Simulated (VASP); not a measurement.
# ZnNi3 (I4/mmm) in VASP: single point with PBEsol

Aim: the single point of ZnNi3 with PBEsol.

Program: VASP 6.6.1. These are calculated values, not measurements. Logs are shortened: lines on timing, memory, paths and dates and some standing lists are left out, and cuts for length are marked.

## Step 1: The cell of the first run

The structure is tetragonal, space group I4/mmm (No. 139). Conventional cell: a = 3.884 Å, b = 3.884 Å, c = 7.602 Å, α = 90.00°, β = 90.00°, γ = 90.00°. Within 3.6 Å of Zn (site symmetry 4/mmm) lie 12 Ni at 2.72 to 2.75 Å. Within 3.6 Å of Ni (site symmetry -4m2) lie 4 Zn at 2.72 Å and 8 Ni at 2.72 to 2.75 Å. Ni (site symmetry 4/mmm) has 8 Ni at 2.72 Å and 4 Zn at 2.75 Å within 3.6 Å.

## Step 2: Single point, PBEsol, collinear spin, ferromagnetic start (Pd replaced by Ni, lengths x 0.950, strained)

Input file INCAR:

```
PREC     = Accurate       # precision mode
ENCUT    = 600            # plane-wave cutoff, eV
EDIFF    = 1E-6           # SCF threshold, eV
ISMEAR   = 0              # smearing method
SIGMA    = 0.1            # smearing width, eV
LREAL    = False          # projectors in reciprocal space
LASPH    = True           # aspherical terms in the spheres
NELM     = 200            # most SCF steps
ALGO     = Normal         # electronic algorithm
ISIF     = 2              # what is computed and relaxed
LWAVE    = False          # write WAVECAR
LCHARG   = False          # write CHGCAR
ISPIN    = 2              # spin polarisation
MAGMOM   = 0 2 2 2        # initial moments
LORBIT   = 11             # projections on sites
LMAXMIX  = 4              # l up to which the mixer works
GGA      = PS             # functional
NBANDS   = 33             # bands
GGA_COMPAT= False
```

Input file KPOINTS:

```
Automatic mesh
0
Gamma
  6 6 6
```

Input file POSCAR:

```
ZnNi3
1.0
   -1.9417532684      1.9417532684      3.8007899231
    1.9417532684     -1.9417532684      3.8007899231
    1.9417532684      1.9417532684     -3.8007899231
Zn Ni
1 3
Direct
    0.0000000000      0.0000000000      0.0000000000
    0.7500000000      0.2500000000      0.5000000000
    0.2500000000      0.7500000000      0.5000000000
    0.5000000000      0.5000000000      0.0000000000
```

Potentials or basis: VASP PAW PBE potentials, release 64 (Zn, Ni).

On the command line:

```console
cat potpaw_PBE.64/Zn/POTCAR potpaw_PBE.64/Ni/POTCAR > POTCAR
mpirun -np 1 vasp_std > vasp.out
```

OUTCAR:

```text
PREC = Accurate
   ENCUT = 600
   EDIFF = 1E-6
   ISMEAR = 0
   LREAL = False
   LASPH = True
   NELM = 200
   ISIF = 2
   ISPIN = 2
   LORBIT = 11
   GGA = PS

 ion  position               nearest neighbor table
   1  0.000  0.000  0.000-   2 2.72   3 2.72   2 2.72   3 2.72   2 2.72   3 2.72   2 2.72   3 2.72
                             4 2.75   4 2.75   4 2.75   4 2.75
   2  0.750  0.250  0.500-   4 2.72   1 2.72   4 2.72   1 2.72   1 2.72   4 2.72   1 2.72   4 2.72
                             3 2.75   3 2.75   3 2.75   3 2.75
   3  0.250  0.750  0.500-   1 2.72   4 2.72   1 2.72   4 2.72   1 2.72   4 2.72   1 2.72   4 2.72
                             2 2.75   2 2.75   2 2.75   2 2.75
   4  0.500  0.500  0.000-   3 2.72   2 2.72   3 2.72   2 2.72   2 2.72   3 2.72   2 2.72   3 2.72
                             1 2.75   1 2.75   1 2.75   1 2.75

  LATTYP: Found a body centered tetragonal cell.
 ALAT       =     3.8835065368
 C/A-ratio  =     1.9574010689

  Lattice vectors:

 A1 = (  -1.9417532684,   1.9417532684,   3.8007899231)
 A2 = (   1.9417532684,  -1.9417532684,   3.8007899231)
 A3 = (   1.9417532684,   1.9417532684,  -3.8007899231)

Analysis of symmetry for initial positions (statically):
=====================================================================
 Subroutine PRICEL returns:
 Original cell was already a primitive cell.

 Routine SETGRP: Setting up the symmetry group for a
 body centered tetragonal supercell.

 Subroutine GETGRP returns: Found 16 space group operations
 (whereof 16 operations were pure point group operations)
 out of a pool of 16 trial point group operations.

The static configuration has the point symmetry D_4h.

Analysis of symmetry for dynamics (positions and initial velocities):
=====================================================================
 Subroutine PRICEL returns:
 Original cell was already a primitive cell.

 Routine SETGRP: Setting up the symmetry group for a
 body centered tetragonal supercell.

 Subroutine GETGRP returns: Found 16 space group operations
 (whereof 16 operations were pure point group operations)
 out of a pool of 16 trial point group operations.

The dynamic configuration has the point symmetry D_4h.

Analysis of structural, dynamic, and magnetic symmetry:
=====================================================================
 Subroutine PRICEL returns:
 Original cell was already a primitive cell.

 Routine SETGRP: Setting up the symmetry group for a
 body centered tetragonal supercell.

 Subroutine GETGRP returns: Found 16 space group operations
 (whereof 16 operations were pure point group operations)
 out of a pool of 16 trial point group operations.

The overall configuration has the point symmetry D_4h.

 Subroutine INISYM returns: Found 16 space group operations
 (whereof 16 operations are pure point group operations),
 and found     1 'primitive' translations

----------------------------------------------------------------------------------------

                                     Primitive cell

  volume of cell :      57.3221

  direct lattice vectors                    reciprocal lattice vectors
    -1.941753268  1.941753268  3.800789923     0.000000000  0.257499245  0.131551601
     1.941753268 -1.941753268  3.800789923     0.257499245  0.000000000  0.131551601
     1.941753268  1.941753268 -3.800789923     0.257499245  0.257499245  0.000000000

  length of vectors
     4.689010082  4.689010082  4.689010082     0.289156852  0.289156852  0.364158924

  position of ions in fractional coordinates (direct lattice)
     0.000000000  0.000000000  0.000000000
     0.750000000  0.250000000  0.500000000
     0.250000000  0.750000000  0.500000000
     0.500000000  0.500000000  0.000000000

  ion indices of the primitive-cell ions
   primitive index   ion index
                 1           1
                 2           2
                 3           3
                 4           4

----------------------------------------------------------------------------------------

 KPOINTS: Automatic mesh

Automatic generation of k-mesh.
 Grid dimensions read from file:
 generate k-points for:    6    6    6

 Generating k-lattice:

  Cartesian coordinates                     Fractional coordinates (reciprocal lattice)
     0.000000000  0.042916541  0.021925267     0.166666667  0.000000000 -0.000000000
     0.042916541  0.000000000  0.021925267     0.000000000  0.166666667 -0.000000000
     0.042916541  0.042916541  0.000000000     0.000000000  0.000000000  0.166666667

  Length of vectors
     0.048192809  0.048192809  0.060693154

  Shift w.r.t. Gamma in fractional coordinates (k-lattice)
     0.000000000  0.000000000  0.000000000

 Subroutine IBZKPT returns following result:
 ===========================================

 Found     30 irreducible k-points:

 Following reciprocal coordinates:
            Coordinates               Weight
  0.000000  0.000000  0.000000      1.000000
  0.166667 -0.000000  0.000000      8.000000
  0.333333 -0.000000  0.000000      8.000000
  0.500000  0.000000 -0.000000      4.000000
  0.166667  0.166667  0.000000      8.000000
  0.333333  0.166667  0.000000     16.000000
[... 16 lines left out ...]
 -0.333333 -0.333333  0.166667      8.000000
 -0.166667 -0.333333  0.166667      8.000000
 [... further k-points ...]
   k-points           NKPTS =     30   k-points in BZ     NKDIM =     30   number of bands    NBANDS=     33
   number of dos      NEDOS =    301   number of ions     NIONS =      4
   total plane-waves  NPLWV =  64000
   dimension x,y,z NGX =    40 NGY =   40 NGZ =   40
   dimension x,y,z NGXF=    80 NGYF=   80 NGZF=   80
   ions per type =               1   3
   NGX,Y,Z   is equivalent  to a cutoff of  14.18, 14.18, 14.18 a.u.
   NGXF,Y,Z  is equivalent  to a cutoff of  28.36, 28.36, 28.36 a.u.
 SYSTEM =  unknown system
   PREC   = accura    normal or accurate (medium, high low for compatibility)
   ISTART =      0    job   : 0-new  1-cont  2-samecut
   ICHARG =      2    charge: 1-file 2-atom 10-const
   ISPIN  =      2    spin polarized calculation?
   LNONCOLLINEAR =      F non collinear calculations
   LSORBIT =      F    spin-orbit coupling
   LASPH  =      T    aspherical Exc in radial PAW
   ENCUT  =  600.0 eV  44.10 Ry    6.64 a.u.   9.37  9.37  9.37*2*pi/ulx,y,z
   NELM   =    200;   NELMIN=  2; NELMDL= -5     # of ELM steps
   EDIFF  = 0.1E-05   stopping-criterion for ELM
   LREAL  =      F    real-space projection
   EDIFFG = 0.1E-04   stopping-criterion for IOM
   NSW    =      0    number of steps for IOM
   IBRION =     -1    ionic relax: 0-MD 1-quasi-New 2-CG
   NFREE  =      0    steps in history (QN), initial steepest desc. (CG)
   ISIF   =      2    stress and relaxation
   ISYM   =      2    0-nonsym 1-usesym 2-fastsym
   POTIM  = 0.5000    time-step for ionic-motion
   TEBEG  =    0.0;   TEEND  =   0.0 temperature during run
   PSTRESS=    0.0 pullay stress
   NELECT =      42.0000    total number of electrons
   NUPDOWN=      -1.0000    fix difference up-down
   EMIN   =  10.00;   EMAX   =-10.00  energy-range for DOS
   EFERMI =   0.00;   METHOD = LEGACY
   ISMEAR =     0;   SIGMA  =   0.10  broadening in eV -4-tet -1-fermi 0-gaus
   EFERMI_NEDOS =   21; number of points for ismear=-14 and -15
   IALGO  =     38    algorithm
   IMIX   =      4    mixing-type and parameters
     AMIX     =   0.40;   BMIX     =  1.00
     AMIX_MAG =   1.60;   BMIX_MAG =  1.00
  volume/ion in A,a.u.               =      14.33        96.71
  Fermi-wavevector in a.u.,A,eV,Ry     =   1.475879  2.789006 29.636447  2.178217
  Thomas-Fermi vector in A             =   2.590474
   LORBIT       =     11    0 simple, 1 ext, 2 COOP (PROOUT), +10 PAW based schemes
   GGA     = PS    functional components
   LHFCALC =     F    Hartree Fock is set to
   AEXX    =    0.0000 exact exchange contribution
   IVDW    =     0    specifies the selected vdW correction
   LEPSILON=     F    determine dielectric tensor
   LRPA    =     F    only Hartree local field effects (RPA)
 spin polarized calculation
 Gauss-broadening in eV      SIGMA  =   0.10
  energy-cutoff  :      600.00
  volume of cell :       57.32
 maximum number of plane-waves:      1927
 NGX is ok and might be reduce to    40
   NGX = 19   NGY = 19   NGZ = 19

 number of electron      41.9999993 magnetization       1.2958456

 Free energy of the ion-electron system (eV)
  ---------------------------------------------------
  ext. energy  EPLUGINS =         0.00000000
  ---------------------------------------------------
  free energy    TOTEN  =       -18.97551902 eV

  energy without entropy =      -18.94196873  energy(sigma->0) =      -18.95874387

 E-fermi :   4.9597     XC(G=0): -11.9022

 val. band max:        4.9567716844   @ k =   0.3333   0.3333   0.0000
 cond. band min:       4.9713706660   @ k =  -0.3333   0.5000   0.3333
 fundamental gap:      0.0145989816
 Fermi energy:         4.9597063048

 spin component 1

 k-point     1 :       0.0000    0.0000    0.0000
  band No.  band energies     occupation
      1      -3.0619      1.00000
      2      -1.5976      1.00000
      3      -1.5727      1.00000
      4      -1.5230      1.00000
      5      -1.5186      1.00000
      6      -1.5186      1.00000
[... 853 lines left out ...]
     32      16.1350      0.00000
     33      17.5438      0.00000

 [... further k-points ...]

 spin component 2

 k-point     1 :       0.0000    0.0000    0.0000
  band No.  band energies     occupation
      1      -3.0889      1.00000
      2      -1.6039      1.00000
      3      -1.5760      1.00000
      4      -1.5263      1.00000
      5      -1.5241      1.00000
      6      -1.5241      1.00000
[... 853 lines left out ...]
     32      16.1782      0.00000
     33      17.5675      0.00000

 [... further k-points ...]

------------------------ aborting loop because EDIFF is reached ----------------------------------------

  FORCE on cell =-STRESS in cart. coord.  units (eV):
  Direction    XX          YY          ZZ          XY          YZ          ZX
  --------------------------------------------------------------------------------------
  -------------------------------------------------------------------------------------
  Total       -9.8039001     -9.8039001     -9.9342954      0.0000000      0.0000000      0.0000000
  in kB     -274.0233124   -274.0233124   -277.6679176      0.0000000      0.0000000      0.0000000
  external PRESSURE =    -275.2381808 kB  Pullay stress =       0.0000000 kB

 VOLUME and BASIS-vectors are now :
 -----------------------------------------------------------------------------
  energy-cutoff  :      600.00
  volume of cell :       57.32
      direct lattice vectors                 reciprocal lattice vectors
    -1.941753268  1.941753268  3.800789923     0.000000000  0.257499245  0.131551601
     1.941753268 -1.941753268  3.800789923     0.257499245  0.000000000  0.131551601
     1.941753268  1.941753268 -3.800789923     0.257499245  0.257499245  0.000000000

 POSITION                                       TOTAL-FORCE (eV/Angst)
 -----------------------------------------------------------------------------------
      0.00000      0.00000      0.00000        -0.000000      0.000000      0.000000
      0.00000      1.94175      1.90039         0.000000     -0.000000     -0.000000
      1.94175      0.00000      1.90039        -0.000000      0.000000      0.000000
      0.00000      0.00000      3.80079        -0.000000      0.000000      0.000000
 -----------------------------------------------------------------------------------
    total drift:                               -0.000000     -0.000000      0.000000

  FREE ENERGIE OF THE ION-ELECTRON SYSTEM (eV)
  ---------------------------------------------------
  free  energy   TOTEN  =       -18.9755190180 eV

  energy  without entropy=      -18.9419687270  energy(sigma->0) =      -18.95874387

 total charge

# of ion       s       p       d       tot
------------------------------------------
    1        0.564   0.408   9.729  10.702
    2        0.391   0.304   8.303   8.997
    3        0.391   0.304   8.303   8.997
    4        0.400   0.303   8.285   8.988
--------------------------------------------------
tot          1.746   1.319  34.620  37.685

 magnetization (x)

# of ion       s       p       d       tot
------------------------------------------
    1       -0.005  -0.016  -0.002  -0.022
    2       -0.004  -0.009   0.426   0.413
    3       -0.004  -0.009   0.426   0.413
    4        0.000  -0.011   0.574   0.563
--------------------------------------------------
tot         -0.012  -0.045   1.425   1.367
```

Run time: 5.8 min. Hardware: 1 thread of Intel Xeon 8481C, shared host; peak memory 0.34 GiB.

Results:

```yaml
Free_energy: -18.9755 eV
Pressure: -27.5 GPa
Net_moment: 1.30 μB per cell
Site_moments: Zn -0.02; Ni +0.41, +0.56 (each value once) μB
Valence_electrons_inside_the_program's_atomic_spheres: Zn 10.70; Ni 9.00, 8.99 (each value once)
```

Caveat: the cell differs from its parent crystal (Pd replaced by Ni, lengths x 0.950, strained); the cell stands under tension; the PAW data sets were made with another functional, which shifts forces and pressure a little.
